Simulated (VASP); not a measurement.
# GaGe3 (Fm-3m) in VASP: single point with PBEsol

Aim: the single point of GaGe3 with PBEsol.

Program: VASP 6.6.1. These are calculated values, not measurements. Logs are shortened: lines on timing, memory, paths and dates and some standing lists are left out, and cuts for length are marked.

## 1. The cell of the first run

Symmetry: Fm-3m, No. 225, cubic system. The conventional cell has a = 6.695 Å, b = 6.695 Å, c = 6.695 Å, α = 90.00°, β = 90.00°, γ = 90.00°. Around Ga (site symmetry m-3m) lie 8 Ge at 2.90 Å. Ge (site symmetry -43m) is surrounded by 4 Ga at 2.90 Å and 4 Ge at 2.90 Å. Ge (site symmetry m-3m) is surrounded by 8 Ge at 2.90 Å.

The cell comes from a database or a generator and needn't be the stable form of this composition.

## 2. Single point, PBEsol (In replaced by Ga, lengths x 0.976, strained and moved within the space group)

INCAR reads:

```
ALGO = Normal ; EDIFF = 1E-6
ENCUT = 520 ; GGA = PS
ISIF = 2 ; ISMEAR = 0
LASPH = True ; LCHARG = False
LREAL = False ; LWAVE = False
NBANDS = 36 ; NELM = 100
PREC = Accurate ; SIGMA = 0.1
```

KPOINTS reads:

```
k-points
0
Gamma
  12 12 12
```

POSCAR reads:

```
GaGe3
1.0
    0.0000000000      3.3475691357      3.3475691357
    3.3475691357      0.0000000000      3.3475691357
    3.3475691357      3.3475691357      0.0000000000
Ga Ge
1 3
Direct
    0.0000000000      0.0000000000      0.0000000000
    0.2500000000      0.2500000000      0.2500000000
    0.7500000000      0.7500000000      0.7500000000
    0.5000000000      0.5000000000      0.5000000000
```

Potentials or basis: VASP PAW PBE potentials, release 64 (Ga_d, Ge_d).

The run is started by

```
> cat potpaw_PBE.64/Ga_d/POTCAR potpaw_PBE.64/Ge_d/POTCAR > POTCAR
> mpirun -np 1 vasp_std > vasp.out
```

OUTCAR:

```text
EDIFF = 1E-6
   ENCUT = 520
   GGA = PS
   ISIF = 2
   ISMEAR = 0
   LASPH = True
   LREAL = False
   NELM = 100
   PREC = Accurate

 ion  position               nearest neighbor table
   1  0.000  0.000  0.000-   3 2.90   3 2.90   3 2.90   2 2.90   2 2.90   2 2.90   3 2.90   2 2.90

   2  0.250  0.250  0.250-   1 2.90   1 2.90   1 2.90   4 2.90   4 2.90   4 2.90   4 2.90   1 2.90

   3  0.750  0.750  0.750-   4 2.90   4 2.90   4 2.90   1 2.90   1 2.90   1 2.90   4 2.90   1 2.90

   4  0.500  0.500  0.500-   2 2.90   2 2.90   2 2.90   3 2.90   3 2.90   3 2.90   3 2.90   2 2.90

  LATTYP: Found a face centered cubic cell.
 ALAT       =     6.6951382714

  Lattice vectors:

 A1 = (   0.0000000000,   3.3475691357,   3.3475691357)
 A2 = (   3.3475691357,   0.0000000000,   3.3475691357)
 A3 = (   3.3475691357,   3.3475691357,   0.0000000000)

Analysis of symmetry for initial positions (statically):
=====================================================================
 Subroutine PRICEL returns:
 Original cell was already a primitive cell.

 Routine SETGRP: Setting up the symmetry group for a
 face centered cubic supercell.

 Subroutine GETGRP returns: Found 48 space group operations
 (whereof 48 operations were pure point group operations)
 out of a pool of 48 trial point group operations.

The static configuration has the point symmetry O_h .

Analysis of symmetry for dynamics (positions and initial velocities):
=====================================================================
 Subroutine PRICEL returns:
 Original cell was already a primitive cell.

 Routine SETGRP: Setting up the symmetry group for a
 face centered cubic supercell.

 Subroutine GETGRP returns: Found 48 space group operations
 (whereof 48 operations were pure point group operations)
 out of a pool of 48 trial point group operations.

The dynamic configuration has the point symmetry O_h .

 Subroutine INISYM returns: Found 48 space group operations
 (whereof 48 operations are pure point group operations),
 and found     1 'primitive' translations

----------------------------------------------------------------------------------------

                                     Primitive cell

  volume of cell :      75.0272

  direct lattice vectors                    reciprocal lattice vectors
     0.000000000  3.347569136  3.347569136    -0.149362113  0.149362113  0.149362113
     3.347569136  0.000000000  3.347569136     0.149362113 -0.149362113  0.149362113
     3.347569136  3.347569136  0.000000000     0.149362113  0.149362113 -0.149362113

  length of vectors
     4.734177673  4.734177673  4.734177673     0.258702769  0.258702769  0.258702769

  position of ions in fractional coordinates (direct lattice)
     0.000000000  0.000000000  0.000000000
     0.250000000  0.250000000  0.250000000
     0.750000000  0.750000000  0.750000000
     0.500000000  0.500000000  0.500000000

  ion indices of the primitive-cell ions
   primitive index   ion index
                 1           1
                 2           2
                 3           3
                 4           4

----------------------------------------------------------------------------------------

 KPOINTS: k-points

Automatic generation of k-mesh.
 Grid dimensions read from file:
 generate k-points for:   12   12   12

 Generating k-lattice:

  Cartesian coordinates                     Fractional coordinates (reciprocal lattice)
    -0.012446843  0.012446843  0.012446843     0.083333333  0.000000000  0.000000000
     0.012446843 -0.012446843  0.012446843     0.000000000  0.083333333  0.000000000
     0.012446843  0.012446843 -0.012446843     0.000000000  0.000000000  0.083333333

  Length of vectors
     0.021558564  0.021558564  0.021558564

  Shift w.r.t. Gamma in fractional coordinates (k-lattice)
     0.000000000  0.000000000  0.000000000

 Subroutine IBZKPT returns following result:
 ===========================================

 Found     72 irreducible k-points:

 Following reciprocal coordinates:
            Coordinates               Weight
  0.000000  0.000000  0.000000      1.000000
  0.083333  0.000000  0.000000      8.000000
  0.166667  0.000000  0.000000      8.000000
  0.250000  0.000000  0.000000      8.000000
  0.333333  0.000000  0.000000      8.000000
  0.416667  0.000000  0.000000      8.000000
[... 16 lines left out ...]
  0.500000  0.166667  0.000000     24.000000
 -0.416667  0.166667  0.000000     24.000000
 [... further k-points ...]
   k-points           NKPTS =     72   k-points in BZ     NKDIM =     72   number of bands    NBANDS=     36
   number of dos      NEDOS =    301   number of ions     NIONS =      4
   total plane-waves  NPLWV =  46656
   dimension x,y,z NGX =    36 NGY =   36 NGZ =   36
   dimension x,y,z NGXF=    72 NGYF=   72 NGZF=   72
   ions per type =               1   3
   NGX,Y,Z   is equivalent  to a cutoff of  12.64, 12.64, 12.64 a.u.
   NGXF,Y,Z  is equivalent  to a cutoff of  25.28, 25.28, 25.28 a.u.
 SYSTEM =  unknown system
   PREC   = accura    normal or accurate (medium, high low for compatibility)
   ISTART =      0    job   : 0-new  1-cont  2-samecut
   ICHARG =      2    charge: 1-file 2-atom 10-const
   ISPIN  =      1    spin polarized calculation?
   LNONCOLLINEAR =      F non collinear calculations
   LSORBIT =      F    spin-orbit coupling
   LASPH  =      T    aspherical Exc in radial PAW
   ENCUT  =  520.0 eV  38.22 Ry    6.18 a.u.   8.80  8.80  8.80*2*pi/ulx,y,z
   NELM   =    100;   NELMIN=  2; NELMDL= -5     # of ELM steps
   EDIFF  = 0.1E-05   stopping-criterion for ELM
   LREAL  =      F    real-space projection
   EDIFFG = 0.1E-04   stopping-criterion for IOM
   NSW    =      0    number of steps for IOM
   IBRION =     -1    ionic relax: 0-MD 1-quasi-New 2-CG
   NFREE  =      0    steps in history (QN), initial steepest desc. (CG)
   ISIF   =      2    stress and relaxation
   ISYM   =      2    0-nonsym 1-usesym 2-fastsym
   POTIM  = 0.5000    time-step for ionic-motion
   TEBEG  =    0.0;   TEEND  =   0.0 temperature during run
   PSTRESS=    0.0 pullay stress
   NELECT =      55.0000    total number of electrons
   NUPDOWN=      -1.0000    fix difference up-down
   EMIN   =  10.00;   EMAX   =-10.00  energy-range for DOS
   EFERMI =   0.00;   METHOD = LEGACY
   ISMEAR =     0;   SIGMA  =   0.10  broadening in eV -4-tet -1-fermi 0-gaus
   EFERMI_NEDOS =   21; number of points for ismear=-14 and -15
   IALGO  =     38    algorithm
   IMIX   =      4    mixing-type and parameters
     AMIX     =   0.40;   BMIX     =  1.00
     AMIX_MAG =   1.60;   BMIX_MAG =  1.00
  volume/ion in A,a.u.               =      18.76       126.58
  Fermi-wavevector in a.u.,A,eV,Ry     =   1.476124  2.789470 29.646306  2.178942
  Thomas-Fermi vector in A             =   2.590689
   LORBIT       =      0    0 simple, 1 ext, 2 COOP (PROOUT), +10 PAW based schemes
   GGA     = PS    functional components
   LHFCALC =     F    Hartree Fock is set to
   AEXX    =    0.0000 exact exchange contribution
   IVDW    =     0    specifies the selected vdW correction
   LEPSILON=     F    determine dielectric tensor
   LRPA    =     F    only Hartree local field effects (RPA)
 non-spin polarized calculation
 Gauss-broadening in eV      SIGMA  =   0.10
  energy-cutoff  :      520.00
  volume of cell :       75.03
 maximum number of plane-waves:      2044
   NGX = 17   NGY = 17   NGZ = 17

 number of electron      55.0000043 magnetization

 Free energy of the ion-electron system (eV)
  ---------------------------------------------------
  ext. energy  EPLUGINS =         0.00000000
  ---------------------------------------------------
  free energy    TOTEN  =       -17.27078218 eV

  energy without entropy =      -17.26089773  energy(sigma->0) =      -17.26583996

 E-fermi :   6.3719     XC(G=0): -11.3969

 val. band max:        6.3454560215   @ k =  -0.1667   0.2500   0.0833
 cond. band min:       6.3798142104   @ k =  -0.4167   0.3333   0.0000
 fundamental gap:      0.0343581888
 Fermi energy:         6.3719440218

 k-point     1 :       0.0000    0.0000    0.0000
  band No.  band energies     occupation
      1     -18.2533      2.00000
      2     -18.2533      2.00000
      3     -18.2399      2.00000
      4     -18.2399      2.00000
      5     -18.2399      2.00000
      6     -18.2302      2.00000
[... 28 lines left out ...]
     35      11.0912      0.00000
     36      16.4526      0.00000

 k-point     2 :       0.0833    0.0000    0.0000
  band No.  band energies     occupation
      1     -18.2520      2.00000
      2     -18.2520      2.00000
      3     -18.2435      2.00000
      4     -18.2419      2.00000
      5     -18.2419      2.00000
      6     -18.2286      2.00000
[... 28 lines left out ...]
     35      11.4210      0.00000
     36      15.8208      0.00000

 k-point     3 :       0.1667    0.0000    0.0000
  band No.  band energies     occupation
      1     -18.2485      2.00000
      2     -18.2485      2.00000
      3     -18.2476      2.00000
      4     -18.2454      2.00000
      5     -18.2454      2.00000
      6     -18.2255      2.00000
[... 28 lines left out ...]
     35      12.2815      0.00000
     36      14.4400      0.00000

 k-point     4 :       0.2500    0.0000    0.0000
  band No.  band energies     occupation
      1     -18.2501      2.00000
      2     -18.2501      2.00000
      3     -18.2490      2.00000
      4     -18.2418      2.00000
      5     -18.2418      2.00000
      6     -18.2226      2.00000
[... 28 lines left out ...]
     35      13.4706      0.00000
     36      13.4706      0.00000

 k-point     5 :       0.3333    0.0000    0.0000
  band No.  band energies     occupation
      1     -18.2534      2.00000
      2     -18.2534      2.00000
      3     -18.2475      2.00000
      4     -18.2343      2.00000
      5     -18.2343      2.00000
      6     -18.2203      2.00000
[... 655 lines left out ...]
 k-point    22 :       0.4167    0.1667    0.0000
  band No.  band energies     occupation
      1     -18.2573      2.00000
      2     -18.2545      2.00000
      3     -18.2420      2.00000
      4     -18.2347      2.00000
      5     -18.2322      2.00000
      6     -18.2186      2.00000
[... 28 lines left out ...]
     35      12.8430      0.00000
     36      14.3613      0.00000

 k-point    23 :       0.5000    0.1667    0.0000
  band No.  band energies     occupation
      1     -18.2574      2.00000
      2     -18.2542      2.00000
      3     -18.2431      2.00000
      4     -18.2287      2.00000
      5     -18.2281      2.00000
      6     -18.2186      2.00000
[... 28 lines left out ...]
     35      13.5435      0.00000
     36      14.0044      0.00000

 k-point    24 :      -0.4167    0.1667    0.0000
  band No.  band energies     occupation
      1     -18.2561      2.00000
      2     -18.2550      2.00000
      3     -18.2435      2.00000
      4     -18.2280      2.00000
      5     -18.2250      2.00000
      6     -18.2208      2.00000
[... 28 lines left out ...]
     35      12.7877      0.00000
     36      13.9990      0.00000

 [... further k-points ...]
[... 5 lines left out ...]
  --------------------------------------------------------------------------------------
  -------------------------------------------------------------------------------------
  Total       -0.5462450     -0.5462450     -0.5462450      0.0000000     -0.0000000     -0.0000000
  in kB      -11.6648564    -11.6648564    -11.6648564      0.0000000     -0.0000000     -0.0000000
  external PRESSURE =     -11.6648564 kB  Pullay stress =       0.0000000 kB

 VOLUME and BASIS-vectors are now :
 -----------------------------------------------------------------------------
  energy-cutoff  :      520.00
  volume of cell :       75.03
      direct lattice vectors                 reciprocal lattice vectors
     0.000000000  3.347569136  3.347569136    -0.149362113  0.149362113  0.149362113
     3.347569136  0.000000000  3.347569136     0.149362113 -0.149362113  0.149362113
     3.347569136  3.347569136  0.000000000     0.149362113  0.149362113 -0.149362113

 POSITION                                       TOTAL-FORCE (eV/Angst)
 -----------------------------------------------------------------------------------
      0.00000      0.00000      0.00000         0.000000      0.000000     -0.000000
      1.67378      1.67378      1.67378         0.000000      0.000000      0.000000
      5.02135      5.02135      5.02135        -0.000000     -0.000000     -0.000000
      3.34757      3.34757      3.34757         0.000000     -0.000000     -0.000000
 -----------------------------------------------------------------------------------
    total drift:                                0.000000      0.000000      0.000000

  FREE ENERGIE OF THE ION-ELECTRON SYSTEM (eV)
  ---------------------------------------------------
  free  energy   TOTEN  =       -17.2707821797 eV

  energy  without entropy=      -17.2608977313  energy(sigma->0) =      -17.26583996
```

Wall time 3.1 min (1 thread of AMD EPYC 7R43 (Zen 3), shared host); peak memory 0.28 GiB.

Results:

| Item | Value |
| --- | --- |
| Free energy | -17.2708 eV |
| Pressure | -1.2 GPa |
| Band gap on the k mesh | none (metal or under the smearing width) |

Levels at points of the mesh, in eV from the Fermi level:
| k point | band 23 | band 24 | band 25 | band 26 | band 27 | band 28 | band 29 | band 30 | band 31 | band 32 |
| --- | --- | --- | --- | --- | --- | --- | --- | --- | --- | --- |
| (0.00, 0.00, 0.00) | -4.52 | -1.66 | -1.66 | -1.66 | -1.36 | -1.36 | -1.36 | -0.98 | 0.23 | 0.23 |
| (0.50, 0.00, 0.00) | -5.72 | -4.15 | -2.68 | -2.68 | -2.14 | -2.14 | 1.89 | 1.91 | 4.07 | 4.07 |
| (0.50, 0.50, 0.00) | -7.33 | -5.84 | -4.99 | -4.99 | 3.06 | 3.06 | 3.07 | 3.58 | 3.79 | 3.79 |

Caveat: the PAW data sets were made with another functional, which shifts forces and pressure a little.
